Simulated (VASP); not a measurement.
# Mn3IrN (Pm-3m) in VASP: further runs, part 2 of 2

VASP 6.6.1.

**4. Single point, PBEsol (9.93 Å³/atom)**

This run uses another cell than the first one, of 9.93 Å³/atom.

Contents of INCAR:

```
SYSTEM = Mn3IrN
PREC     = Accurate       ! precision mode
ENCUT    = 520            ! plane-wave cutoff, eV
EDIFF    = 1E-6           ! SCF threshold, eV
ISMEAR   = 0              ! smearing method
SIGMA    = 0.1            ! smearing width, eV
LREAL    = .FALSE.        ! projectors in reciprocal space
LASPH    = .TRUE.         ! aspherical terms in the spheres
NELM     = 100            ! most SCF steps
ALGO     = Normal         ! electronic algorithm
ISIF     = 2              ! what is computed and relaxed
LWAVE    = .FALSE.        ! write WAVECAR
LCHARG   = .TRUE.         ! write CHGCAR
GGA      = PS             ! functional
LELF     = .TRUE.         ! ELF
LVHAR    = .TRUE.       
NBANDS   = 34             ! bands
```

Contents of KPOINTS:

```
Automatic mesh
0
G
  10 10 10
  0 0 0
```

Contents of POSCAR:

```
Mn3IrN
1.0
    3.6751947653      0.0000000000      0.0000000000
    0.0000000000      3.6751947653      0.0000000000
    0.0000000000      0.0000000000      3.6751947653
Mn Ir N
3 1 1
Direct
    0.0000000000      0.5000000000      0.5000000000
    0.5000000000      0.0000000000      0.5000000000
    0.5000000000      0.5000000000      0.0000000000
    0.0000000000      0.0000000000      0.0000000000
    0.5000000000      0.5000000000      0.5000000000
```

On the command line:

```console
cat potpaw_PBE.64/Mn_pv/POTCAR potpaw_PBE.64/Ir/POTCAR potpaw_PBE.64/N/POTCAR > POTCAR
mpirun -np 1 vasp_std > vasp.out
```

It took 48 s on 1 thread of Intel Xeon 6975P-C (Granite Rapids), shared host; peak memory 0.22 GiB.

The run converged. Its results:

```yaml
Free_energy: -48.7630 eV
Pressure: 11.9 GPa
Band_gap_on_the_k_mesh: zero (an odd number of electrons rules out a gap without spin polarisation)
```

Levels at points of the mesh, in eV from the Fermi level:
| k point | band 25 | band 26 | band 27 | band 28 | band 29 | band 30 |
| --- | --- | --- | --- | --- | --- | --- |
| (0.00, 0.00, 0.00) | 0.89 | 0.89 | 0.92 | 0.92 | 0.92 | 0.98 |
| (0.50, 0.00, 0.00) | -0.65 | -0.57 | -0.57 | 0.00 | 0.60 | 0.63 |
| (0.50, 0.50, 0.00) | -0.68 | -0.48 | -0.48 | -0.42 | -0.13 | 1.18 |
| (0.50, 0.50, 0.50) | -0.43 | 0.57 | 0.57 | 0.57 | 0.80 | 0.80 |

Caveat: the cell stands under pressure; the PAW data sets were made with another functional, which shifts forces and pressure a little; spin-orbit coupling is left out, which moves the levels of the heavy elements; the run has no spin polarisation.

**5. Single point, PBEsol (10.54 Å³/atom)**

This run uses another cell than the first one, of 10.54 Å³/atom.

Contents of INCAR:

```
PREC = Accurate
ENCUT = 520
EDIFF = 1E-6
ISMEAR = 0
SIGMA = 0.1
LREAL = F
LASPH = T
NELM = 60
ALGO = Normal
ISIF = 2
LWAVE = F
LCHARG = F
GGA = PS
NBANDS = 34
```

Contents of KPOINTS:

```
regular mesh
0
Gamma
  10 10 10
```

POSCAR: that of step 4 with these lines changed.

```diff
@@ -2,5 +2,5 @@
 1.0
-    3.6751947653      0.0000000000      0.0000000000
-    0.0000000000      3.6751947653      0.0000000000
-    0.0000000000      0.0000000000      3.6751947653
+    3.7494611333      0.0000000000      0.0000000000
+    0.0000000000      3.7494611333      0.0000000000
+    0.0000000000      0.0000000000      3.7494611333
 Mn Ir N
```

Potentials or basis: VASP PAW PBE potentials, release 64 (Mn_pv, Ir, N).

On the command line:

```console
cat potpaw_PBE.64/Mn_pv/POTCAR potpaw_PBE.64/Ir/POTCAR potpaw_PBE.64/N/POTCAR > POTCAR
mpirun -np 1 vasp_std > vasp.out
```

OUTCAR:

```text
PREC = Accurate
   ENCUT = 520
   EDIFF = 1E-6
   ISMEAR = 0
   LREAL = F
   LASPH = T
   NELM = 60
   ISIF = 2
   GGA = PS

 ion  position               nearest neighbor table
   1  0.000  0.500  0.500-   5 1.87   5 1.87   4 2.65   2 2.65   3 2.65   4 2.65   2 2.65   4 2.65
                             4 2.65   2 2.65   3 2.65   3 2.65   3 2.65   2 2.65
   2  0.500  0.000  0.500-   5 1.87   5 1.87   4 2.65   1 2.65   3 2.65   4 2.65   1 2.65   3 2.65
                             3 2.65   3 2.65   1 2.65   4 2.65   4 2.65   1 2.65
   3  0.500  0.500  0.000-   5 1.87   5 1.87   4 2.65   1 2.65   1 2.65   2 2.65   2 2.65   2 2.65
                             4 2.65   2 2.65   1 2.65   4 2.65   1 2.65   4 2.65
   4  0.000  0.000  0.000-   1 2.65   2 2.65   3 2.65   1 2.65   2 2.65   1 2.65   3 2.65   1 2.65
                             2 2.65   3 2.65   2 2.65   3 2.65
   5  0.500  0.500  0.500-   1 1.87   2 1.87   3 1.87   3 1.87   2 1.87   1 1.87

  LATTYP: Found a simple cubic cell.
 ALAT       =     3.7494611333

  Lattice vectors:

 A1 = (   3.7494611333,   0.0000000000,   0.0000000000)
 A2 = (   0.0000000000,   3.7494611333,   0.0000000000)
 A3 = (   0.0000000000,   0.0000000000,   3.7494611333)

Analysis of symmetry for initial positions (statically):
[... 183 lines left out ...]
 cond. band min:      10.1605786100   @ k =   0.5000   0.0000   0.0000
 fundamental gap:      0.0093636536
 Fermi energy:        10.1521499339

 k-point     1 :       0.0000    0.0000    0.0000
  band No.  band energies     occupation
      1     -38.4694      2.00000
      2     -38.4694      2.00000
      3     -38.4694      2.00000
      4     -37.9423      2.00000
      5     -37.9423      2.00000
      6     -37.9423      2.00000
[... 877 lines left out ...]
     33      11.4895      0.00000
     34      14.1534      0.00000

 [... further k-points ...]

------------------------ aborting loop because EDIFF is reached ----------------------------------------

  FORCE on cell =-STRESS in cart. coord.  units (eV):
  Direction    XX          YY          ZZ          XY          YZ          ZX
  --------------------------------------------------------------------------------------
  -------------------------------------------------------------------------------------
  Total       -2.8690626     -2.8690626     -2.8690626     -0.0000000      0.0000000     -0.0000000
  in kB      -87.2055326    -87.2055326    -87.2055326     -0.0000000      0.0000000     -0.0000000
  external PRESSURE =     -87.2055326 kB  Pullay stress =       0.0000000 kB

 VOLUME and BASIS-vectors are now :
 -----------------------------------------------------------------------------
  energy-cutoff  :      520.00
  volume of cell :       52.71
      direct lattice vectors                 reciprocal lattice vectors
     3.749461133  0.000000000  0.000000000     0.266704992  0.000000000  0.000000000
     0.000000000  3.749461133  0.000000000     0.000000000  0.266704992  0.000000000
     0.000000000  0.000000000  3.749461133     0.000000000  0.000000000  0.266704992

 POSITION                                       TOTAL-FORCE (eV/Angst)
 -----------------------------------------------------------------------------------
      0.00000      1.87473      1.87473         0.000000      0.000000      0.000000
      1.87473      0.00000      1.87473         0.000000      0.000000      0.000000
      1.87473      1.87473      0.00000         0.000000      0.000000      0.000000
      0.00000      0.00000      0.00000         0.000000      0.000000      0.000000
      1.87473      1.87473      1.87473         0.000000      0.000000      0.000000
 -----------------------------------------------------------------------------------
    total drift:                                0.000000      0.000000      0.000000

  FREE ENERGIE OF THE ION-ELECTRON SYSTEM (eV)
  ---------------------------------------------------
  free  energy   TOTEN  =       -48.7842413877 eV

  energy  without entropy=      -48.7481489701  energy(sigma->0) =      -48.76619518
```

OSZICAR:

```text
N       E                     dE             d eps       ncg     rms          rms(c)
DAV:   1     0.653898572339E+03    0.65390E+03   -0.29186E+04  3912   0.200E+03
DAV:   2     0.455241164206E+01   -0.64935E+03   -0.62737E+03  3808   0.578E+02
DAV:   3    -0.552195521270E+02   -0.59772E+02   -0.57022E+02  4514   0.178E+02
DAV:   4    -0.582758632091E+02   -0.30563E+01   -0.29682E+01  4462   0.381E+01
DAV:   5    -0.583483187334E+02   -0.72456E-01   -0.72224E-01  4336   0.618E+00    0.377E+01
DAV:   6    -0.619462873016E+02   -0.35980E+01   -0.12151E+02  4596   0.100E+02    0.426E+01
DAV:   7    -0.513137836477E+02    0.10633E+02   -0.17683E+02  4762   0.689E+01    0.142E+01
DAV:   8    -0.492128987798E+02    0.21009E+01   -0.59267E+00  4940   0.203E+01    0.663E+00
DAV:   9    -0.488045312614E+02    0.40837E+00   -0.13381E+00  4752   0.927E+00    0.218E+00
DAV:  10    -0.487861041085E+02    0.18427E-01   -0.10378E-01  4528   0.213E+00    0.688E-01
DAV:  11    -0.487844680890E+02    0.16360E-02   -0.93949E-03  4702   0.757E-01    0.182E-01
DAV:  12    -0.487842530332E+02    0.21506E-03   -0.17746E-03  4216   0.332E-01    0.928E-02
DAV:  13    -0.487842464660E+02    0.65672E-05   -0.12751E-04  4500   0.799E-02    0.219E-02
DAV:  14    -0.487842436094E+02    0.28565E-05   -0.33666E-05  5070   0.521E-02    0.132E-02
DAV:  15    -0.487842416260E+02    0.19834E-05   -0.35238E-06  3284   0.171E-02    0.602E-03
DAV:  16    -0.487842413877E+02    0.23826E-06   -0.17671E-06  3018   0.882E-03
   1 F= -.48784241E+02 E0= -.48766195E+02  d E =-.360924E-01
```

It took 45 s on 1 thread of Intel Xeon 6975P-C (Granite Rapids), shared host; peak memory 0.22 GiB.

What came out:

* Free energy: -48.7842 eV
* Pressure: -8.7 GPa
* Band gap on the k mesh: zero (an odd number of electrons rules out a gap without spin polarisation)

Levels at points of the mesh, in eV from the Fermi level:
```
           k point  band 24  band 25  band 26  band 27  band 28  band 29  band 30  band 31
(0.00, 0.00, 0.00)    -0.58     0.80     0.80     0.84     0.84     0.84     0.90     1.62
(0.50, 0.00, 0.00)    -1.04    -0.58    -0.51    -0.51     0.01     0.54     0.58     0.58
(0.50, 0.50, 0.00)    -1.58    -0.60    -0.44    -0.44    -0.38    -0.10     1.04     1.24
(0.50, 0.50, 0.50)    -0.37    -0.37     0.51     0.51     0.51     0.73     0.73     0.73
```

Caveat: the cell stands under tension; the PAW data sets were made with another functional, which shifts forces and pressure a little; spin-orbit coupling is left out, which moves the levels of the heavy elements; the run has no spin polarisation.

**6. The runs side by side**

| cell | gap on the mesh (eV) | pressure (GPa) |
| --- | --- | --- |
| a = 3.598 Å, 5 atoms | none | 40.7 |
| a = 3.637 Å, 5 atoms | none | 25.1 |
| a = 3.675 Å, 5 atoms | none | 11.9 |
| a = 3.749 Å, 5 atoms | none | -8.7 |

Alike in all rows: task single point; level PBEsol; potentials or basis VASP PAW PBE potentials, release 64 (Mn_pv, Ir, N); no spin polarisation; k mesh 10 × 10 × 10; cutoff (eV) 520; smearing gaussian 0.1 eV.

Caveats: the PAW data sets were made with another functional, which shifts forces and pressure a little; spin-orbit coupling is left out, which moves the levels of the heavy elements; the run has no spin polarisation; the cell stands under pressure (at least some runs); the cell stands under tension (at least some runs).

Absolute energies hang on the potentials; compare differences alone.

The gap in the log of VASP goes by the Fermi energy; the results here count the filled bands.